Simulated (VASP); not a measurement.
# In2Ag (I4/mcm) in VASP: a series of runs

In2Ag is run at these levels: PBEsol; tasks: single point.

All numbers are computed with VASP 6.6.1; they aren't measurements. Logs are shortened: lines on timing, memory, paths and dates and some standing lists are left out, and cuts for length are marked.

### 1 The cell of the first run

Symmetry: I4/mcm, No. 140, tetragonal system. Conventional cell: a = 6.869 Å, b = 6.869 Å, c = 5.604 Å, α = 90.00°, β = 90.00°, γ = 90.00°. In (site symmetry m2m) has 4 Ag at 2.94 Å and 11 In at 3.07 to 3.66 Å within 3.9 Å. Ag (site symmetry 422) has 2 Ag at 2.80 Å and 8 In at 2.94 Å within 3.7 Å.

### 2 Single point, PBEsol

INCAR reads:

```
SYSTEM = In2Ag
  ALGO = Normal
  EDIFF = 1E-6
  ENCUT = 500
  GGA = PS
  GGA_COMPAT = .False.
  ISIF = 2
  ISMEAR = 1
  LASPH = .True.
  LCHARG = .False.
  LREAL = .False.
  LWAVE = .False.
  NBANDS = 46
  NELM = 120
  PREC = Accurate
  SIGMA = 0.1
```

KPOINTS reads:

```
k-points
0
Gamma
  3 3 3
  0 0 0
```

POSCAR reads:

```
In2Ag
1.0
    5.6073870151     -0.0000000087     -0.0000000174
   -2.8070788205      4.8541835186     -0.0000000174
   -1.4001540822     -2.4270917288      4.8571167809
In Ag
4 2
Direct
    0.6580000000      0.1580000000      0.8160000000
    0.1580000000      0.3420000000      0.5000000000
    0.3420000000      0.8420000000      0.1840000000
    0.8420000000      0.6580000000      0.5000000000
    0.2500000000      0.2500000000      0.0000000000
    0.7500000000      0.7500000000      0.0000000000
```

Potentials or basis: VASP PAW PBE potentials, release 64 (In_d, Ag).

Run with:

```sh
$ cat potpaw_PBE.64/In_d/POTCAR potpaw_PBE.64/Ag/POTCAR > POTCAR
$ mpirun -np 1 vasp_std > vasp.out
```

OUTCAR:

```text
SYSTEM = In2Ag
   EDIFF = 1E-6
   ENCUT = 500
   GGA = PS
   ISIF = 2
   ISMEAR = 1
   LASPH = .True.
   LREAL = .False.
   NELM = 120
   PREC = Accurate

 ion  position               nearest neighbor table
   1  0.658  0.158  0.816-   6 2.94   6 2.94   5 2.94   5 2.94   3 3.07   3 3.32   3 3.32   4 3.54
                             2 3.54   2 3.54   4 3.54   4 3.66   2 3.66   4 3.66   2 3.66
   2  0.158  0.342  0.500-   5 2.94   5 2.94   6 2.94   6 2.94   4 3.07   4 3.32   4 3.32   3 3.54
                             1 3.54   1 3.54   3 3.54   3 3.66   1 3.66   3 3.66   1 3.66
   3  0.342  0.842  0.184-   5 2.94   5 2.94   6 2.94   6 2.94   1 3.07   1 3.32   1 3.32   2 3.54
                             4 3.54   4 3.54   2 3.54   2 3.66   4 3.66   2 3.66   4 3.66
   4  0.842  0.658  0.500-   6 2.94   6 2.94   5 2.94   5 2.94   2 3.07   2 3.32   2 3.32   1 3.54
                             3 3.54   3 3.54   1 3.54   1 3.66   3 3.66   1 3.66   3 3.66
   5  0.250  0.250  0.000-   6 2.80   6 2.80   3 2.94   3 2.94   1 2.94   2 2.94   2 2.94   1 2.94
                             4 2.94   4 2.94
   6  0.750  0.750  0.000-   5 2.80   5 2.80   1 2.94   1 2.94   3 2.94   4 2.94   4 2.94   3 2.94
                             2 2.94   2 2.94

  LATTYP: Found a body centered tetragonal cell.
 ALAT       =     6.8690004009
 C/A-ratio  =     0.8158393281

  Lattice vectors:

 A1 = (   5.6073870151,  -0.0000000087,  -0.0000000174)
 A2 = (  -2.8070788205,   4.8541835186,  -0.0000000174)
 A3 = (  -1.4001540822,  -2.4270917288,   4.8571167809)

Analysis of symmetry for initial positions (statically):
=====================================================================
 Subroutine PRICEL returns:
 Original cell was already a primitive cell.

 Routine SETGRP: Setting up the symmetry group for a
 body centered tetragonal supercell.

 Subroutine GETGRP returns: Found 16 space group operations
 (whereof  8 operations were pure point group operations)
 out of a pool of 16 trial point group operations.

The static configuration has the point symmetry C_4h.
 The point group associated with its full space group is D_4h.

Analysis of symmetry for dynamics (positions and initial velocities):
=====================================================================
 Subroutine PRICEL returns:
 Original cell was already a primitive cell.

 Routine SETGRP: Setting up the symmetry group for a
 body centered tetragonal supercell.

 Subroutine GETGRP returns: Found 16 space group operations
 (whereof  8 operations were pure point group operations)
 out of a pool of 16 trial point group operations.

The dynamic configuration has the point symmetry C_4h.
 The point group associated with its full space group is D_4h.

 Subroutine INISYM returns: Found 16 space group operations
 (whereof  8 operations are pure point group operations),
 and found     1 'primitive' translations

----------------------------------------------------------------------------------------

                                     Primitive cell

  volume of cell :     132.2072

  direct lattice vectors                    reciprocal lattice vectors
     5.607387015 -0.000000009 -0.000000017     0.178336184  0.103128307  0.102941728
    -2.807078821  4.854183519 -0.000000017     0.000000001  0.206007869  0.102941728
    -1.400154082 -2.427091729  4.857116781     0.000000001  0.000000001  0.205883459

  length of vectors
     5.607387015  5.607387015  5.607387015     0.230295987  0.230295987  0.205883459

  position of ions in fractional coordinates (direct lattice)
     0.658000000  0.158000000  0.816000000
     0.158000000  0.342000000  0.500000000
     0.342000000  0.842000000  0.184000000
     0.842000000  0.658000000  0.500000000
     0.250000000  0.250000000  1.000000000
     0.750000000  0.750000000  1.000000000

  ion indices of the primitive-cell ions
   primitive index   ion index
                 1           1
                 2           2
                 3           3
                 4           4
                 5           5
                 6           6

----------------------------------------------------------------------------------------

 KPOINTS: k-points

Automatic generation of k-mesh.
 Grid dimensions read from file:
 generate k-points for:    3    3    3

 Generating k-lattice:

  Cartesian coordinates                     Fractional coordinates (reciprocal lattice)
     0.059445395  0.034376102  0.034313909     0.333333333 -0.000000000  0.000000000
     0.000000000  0.068669290  0.034313909     0.000000000  0.333333333  0.000000000
     0.000000000  0.000000000  0.068627820     0.000000000  0.000000000  0.333333333

  Length of vectors
     0.076765329  0.076765329  0.068627820

  Shift w.r.t. Gamma in fractional coordinates (k-lattice)
     0.000000000  0.000000000  0.000000000

 Subroutine IBZKPT returns following result:
 ===========================================

 Found      6 irreducible k-points:

 Following reciprocal coordinates:
            Coordinates               Weight
  0.000000  0.000000  0.000000      1.000000
  0.333333 -0.000000  0.000000      8.000000
  0.333333  0.333333  0.000000      8.000000
 -0.333333  0.333333  0.000000      4.000000
 -0.333333  0.333333  0.333333      4.000000
 -0.333333 -0.333333  0.333333      2.000000
   k-points           NKPTS =      6   k-points in BZ     NKDIM =      6   number of bands    NBANDS=     46
   number of dos      NEDOS =    301   number of ions     NIONS =      6
   total plane-waves  NPLWV =  74088
   dimension x,y,z NGX =    42 NGY =   42 NGZ =   42
   dimension x,y,z NGXF=    84 NGYF=   84 NGZF=   84
   ions per type =               4   2
   NGX,Y,Z   is equivalent  to a cutoff of  12.45, 12.45, 12.45 a.u.
   NGXF,Y,Z  is equivalent  to a cutoff of  24.90, 24.90, 24.90 a.u.
 SYSTEM =  In2Ag
   PREC   = accura    normal or accurate (medium, high low for compatibility)
   ISTART =      0    job   : 0-new  1-cont  2-samecut
   ICHARG =      2    charge: 1-file 2-atom 10-const
   ISPIN  =      1    spin polarized calculation?
   LNONCOLLINEAR =      F non collinear calculations
   LSORBIT =      F    spin-orbit coupling
   LASPH  =      T    aspherical Exc in radial PAW
   ENCUT  =  500.0 eV  36.75 Ry    6.06 a.u.  10.22 10.22 10.22*2*pi/ulx,y,z
   NELM   =    120;   NELMIN=  2; NELMDL= -5     # of ELM steps
   EDIFF  = 0.1E-05   stopping-criterion for ELM
   LREAL  =      F    real-space projection
   EDIFFG = 0.1E-04   stopping-criterion for IOM
   NSW    =      0    number of steps for IOM
   IBRION =     -1    ionic relax: 0-MD 1-quasi-New 2-CG
   NFREE  =      0    steps in history (QN), initial steepest desc. (CG)
   ISIF   =      2    stress and relaxation
   ISYM   =      2    0-nonsym 1-usesym 2-fastsym
   POTIM  = 0.5000    time-step for ionic-motion
   TEBEG  =    0.0;   TEEND  =   0.0 temperature during run
   PSTRESS=    0.0 pullay stress
   NELECT =      74.0000    total number of electrons
   NUPDOWN=      -1.0000    fix difference up-down
   EMIN   =  10.00;   EMAX   =-10.00  energy-range for DOS
   EFERMI =   0.00;   METHOD = LEGACY
   ISMEAR =     1;   SIGMA  =   0.10  broadening in eV -4-tet -1-fermi 0-gaus
   EFERMI_NEDOS =   21; number of points for ismear=-14 and -15
   IALGO  =     38    algorithm
   IMIX   =      4    mixing-type and parameters
     AMIX     =   0.40;   BMIX     =  1.00
     AMIX_MAG =   1.60;   BMIX_MAG =  1.00
  volume/ion in A,a.u.               =      22.03       148.70
  Fermi-wavevector in a.u.,A,eV,Ry     =   1.349171  2.549563 24.766172  1.820262
  Thomas-Fermi vector in A             =   2.476780
   LORBIT       =      0    0 simple, 1 ext, 2 COOP (PROOUT), +10 PAW based schemes
   GGA     = PS    functional components
   LHFCALC =     F    Hartree Fock is set to
   AEXX    =    0.0000 exact exchange contribution
   IVDW    =     0    specifies the selected vdW correction
   LEPSILON=     F    determine dielectric tensor
   LRPA    =     F    only Hartree local field effects (RPA)
 non-spin polarized calculation
 Methfessel and Paxton  Order N= 1 SIGMA  =   0.10
  energy-cutoff  :      500.00
  volume of cell :      132.21
 maximum number of plane-waves:      3367
 NGX is ok and might be reduce to    42
   NGX = 21   NGY = 21   NGZ = 21

 number of electron      73.9999998 magnetization

 Free energy of the ion-electron system (eV)
  ---------------------------------------------------
  ext. energy  EPLUGINS =         0.00000000
  ---------------------------------------------------
  free energy    TOTEN  =       -18.83913683 eV

  energy without entropy =      -18.83019525  energy(sigma->0) =      -18.83615630

 E-fermi :   8.7961     XC(G=0): -11.1463

 val. band max:        8.7955634746   @ k =  -0.3333  -0.3333   0.3333
 cond. band min:       8.8266902341   @ k =   0.3333   0.3333   0.0000
 fundamental gap:      0.0311267595
 Fermi energy:         8.7960947128

 k-point     1 :       0.0000    0.0000    0.0000
  band No.  band energies     occupation
      1      -6.4397      2.00000
      2      -6.4019      2.00000
      3      -6.3769      2.00000
      4      -6.3769      2.00000
      5      -6.3625      2.00000
      6      -6.3381      2.00000
[... 38 lines left out ...]
     45      13.4833      0.00000
     46      13.6243      0.00000

 k-point     2 :       0.3333   -0.0000    0.0000
  band No.  band energies     occupation
      1      -6.4361      2.00000
      2      -6.4345      2.00000
      3      -6.4158      2.00000
      4      -6.3584      2.00000
      5      -6.3531      2.00000
      6      -6.3265      2.00000
[... 38 lines left out ...]
     45      14.0128      0.00000
     46      14.0405      0.00000

 k-point     3 :       0.3333    0.3333    0.0000
  band No.  band energies     occupation
      1      -6.4434      2.00000
      2      -6.4278      2.00000
      3      -6.4198      2.00000
      4      -6.3752      2.00000
      5      -6.3699      2.00000
      6      -6.3396      2.00000
[... 38 lines left out ...]
     45      13.8079      0.00000
     46      14.7826      0.00000

 k-point     4 :      -0.3333    0.3333    0.0000
  band No.  band energies     occupation
      1      -6.4712      2.00000
      2      -6.4157      2.00000
      3      -6.3887      2.00000
      4      -6.3839      2.00000
      5      -6.3706      2.00000
      6      -6.3475      2.00000
[... 38 lines left out ...]
     45      12.2910      0.00000
     46      14.7117      0.00000

 k-point     5 :      -0.3333    0.3333    0.3333
  band No.  band energies     occupation
      1      -6.4617      2.00000
      2      -6.4450      2.00000
      3      -6.4372      2.00000
      4      -6.3577      2.00000
      5      -6.3335      2.00000
      6      -6.3298      2.00000
[... 38 lines left out ...]
     45      14.0342      0.00000
     46      14.1680      0.00000

 k-point     6 :      -0.3333   -0.3333    0.3333
  band No.  band energies     occupation
      1      -6.4442      2.00000
      2      -6.4403      2.00000
      3      -6.4167      2.00000
      4      -6.3596      2.00000
      5      -6.3547      2.00000
      6      -6.3547      2.00000
[... 38 lines left out ...]
     45      14.9193      0.00000
     46      15.1394      0.00000

------------------------ aborting loop because EDIFF is reached ----------------------------------------

  FORCE on cell =-STRESS in cart. coord.  units (eV):
  Direction    XX          YY          ZZ          XY          YZ          ZX
  --------------------------------------------------------------------------------------
  -------------------------------------------------------------------------------------
  Total       -0.6802111      0.5779025     -1.3077506      1.0878060     -0.0000000     -0.0000000
  in kB       -8.2432603      7.0034159    -15.8482110     13.1827728     -0.0000002     -0.0000001
  external PRESSURE =      -5.6960185 kB  Pullay stress =       0.0000000 kB

 VOLUME and BASIS-vectors are now :
 -----------------------------------------------------------------------------
  energy-cutoff  :      500.00
  volume of cell :      132.21
      direct lattice vectors                 reciprocal lattice vectors
     5.607387015 -0.000000009 -0.000000017     0.178336184  0.103128307  0.102941728
    -2.807078821  4.854183519 -0.000000017     0.000000001  0.206007869  0.102941728
    -1.400154082 -2.427091729  4.857116781     0.000000001  0.000000001  0.205883459

 POSITION                                       TOTAL-FORCE (eV/Angst)
 -----------------------------------------------------------------------------------
      2.10362     -1.21355      3.96341         0.000000      0.000000      0.191400
     -0.77413      0.44658      2.42856         0.165791     -0.095642     -0.000000
     -0.70346      3.64064      0.89371        -0.000000     -0.000000     -0.191400
      2.17428      1.98051      2.42856        -0.165791      0.095642      0.000000
      0.70008      1.21355     -0.00000        -0.000000     -0.000000      0.000000
      2.10023      3.64064     -0.00000        -0.000000     -0.000000     -0.000000
 -----------------------------------------------------------------------------------
    total drift:                                0.000000     -0.000000      0.000000

  FREE ENERGIE OF THE ION-ELECTRON SYSTEM (eV)
  ---------------------------------------------------
  free  energy   TOTEN  =       -18.8391368280 eV

  energy  without entropy=      -18.8301952484  energy(sigma->0) =      -18.83615630
```

Run time: 47 s. Hardware: 1 thread of Intel Xeon 8481C, shared host; peak memory 0.25 GiB.

Results:

* Free energy: -18.8391 eV
* Pressure: -0.6 GPa
* Largest force: 0.191 eV/Å
* Band gap on the k mesh: zero (bands 37 and 38 overlap by 1.29 eV)

Forces on the atoms (eV/Å):
```
In   0.000  0.000  0.191
In   0.166 -0.096  0.000
In   0.000  0.000 -0.191
In  -0.166  0.096  0.000
Ag   0.000  0.000  0.000
Ag   0.000  0.000  0.000
```

Levels at points of the mesh, in eV from the Fermi level:
```tsv
k point	band 35	band 36	band 37	band 38	band 39	band 40
(0.00, 0.00, 0.00)	-1.95	-1.48	-1.20	-1.20	-1.01	-0.36
```

Caveat: the k points lie up to 0.48 Å⁻¹ apart, too coarse for converged energies and pressures of a metal; the PAW data sets were made with another functional, which shifts forces and pressure a little; spin-orbit coupling is left out, which moves the levels of the heavy elements.

### 3 Single point, PBEsol

INCAR reads:

```
PREC     = Accurate       # precision mode
ENCUT    = 500            # plane-wave cutoff, eV
EDIFF    = 1E-6           # SCF threshold, eV
ISMEAR   = 1              # smearing method
SIGMA    = 0.1            # smearing width, eV
LREAL    = F              # projectors in reciprocal space
LASPH    = T              # aspherical terms in the spheres
NELM     = 120            # most SCF steps
ALGO     = Normal         # electronic algorithm
ISIF     = 2              # what is computed and relaxed
LWAVE    = F              # write WAVECAR
LCHARG   = F              # write CHGCAR
GGA      = PS             # functional
NBANDS   = 46             # bands
GGA_COMPAT= F
```

KPOINTS reads:

```
regular mesh
0
Gamma
  2 2 2
```

POSCAR is that of step 2.

Potentials or basis: VASP PAW PBE potentials, release 64 (In_d, Ag).

Run with:

```sh
$ cat potpaw_PBE.64/In_d/POTCAR potpaw_PBE.64/Ag/POTCAR > POTCAR
$ mpirun -np 1 vasp_std > vasp.out
```

Wall time 35 s (1 thread of Intel Xeon 8481C, shared host); peak memory 0.25 GiB.

Results (log left out):

```yaml
Free_energy: -19.1573 eV
Pressure: -1.8 GPa
Largest_force: 0.050 eV/Å
Band_gap_on_the_k_mesh: zero (bands 37 and 38 overlap by 2.49 eV)
```

Forces on the atoms (eV/Å):
```
In   0.000  0.000  0.050
In   0.043 -0.025  0.000
In   0.000  0.000 -0.050
In  -0.043  0.025  0.000
Ag   0.000  0.000  0.000
Ag   0.000  0.000  0.000
```

Stress tensor (GPa, compression positive):
```
-2.55  3.84  0.00
 3.84  1.90  0.00
 0.00  0.00 -4.77
```

Levels at points of the mesh, in eV from the Fermi level:
```csv
k point,band 34,band 35,band 36,band 37,band 38,band 39,band 40,band 41
"(0.00, 0.00, 0.00)",-2.44,-1.59,-1.16,-0.85,-0.85,-0.65,-0.02,-0.02
"(0.50, 0.00, 0.00)",-3.44,-3.03,-3.03,0.12,0.12,2.70,2.70,3.52
"(0.50, 0.50, 0.00)",-2.59,-2.30,-1.12,-1.03,-0.64,0.30,0.64,3.58
"(0.50, 0.50, 0.50)",-4.70,-4.34,-2.35,1.64,2.19,3.22,3.22,3.23
```

Caveat: the k points lie up to 0.72 Å⁻¹ apart, too coarse for converged energies and pressures of a metal; the PAW data sets were made with another functional, which shifts forces and pressure a little; spin-orbit coupling is left out, which moves the levels of the heavy elements.

The gap in the log of VASP goes by the Fermi energy; the results here count the filled bands.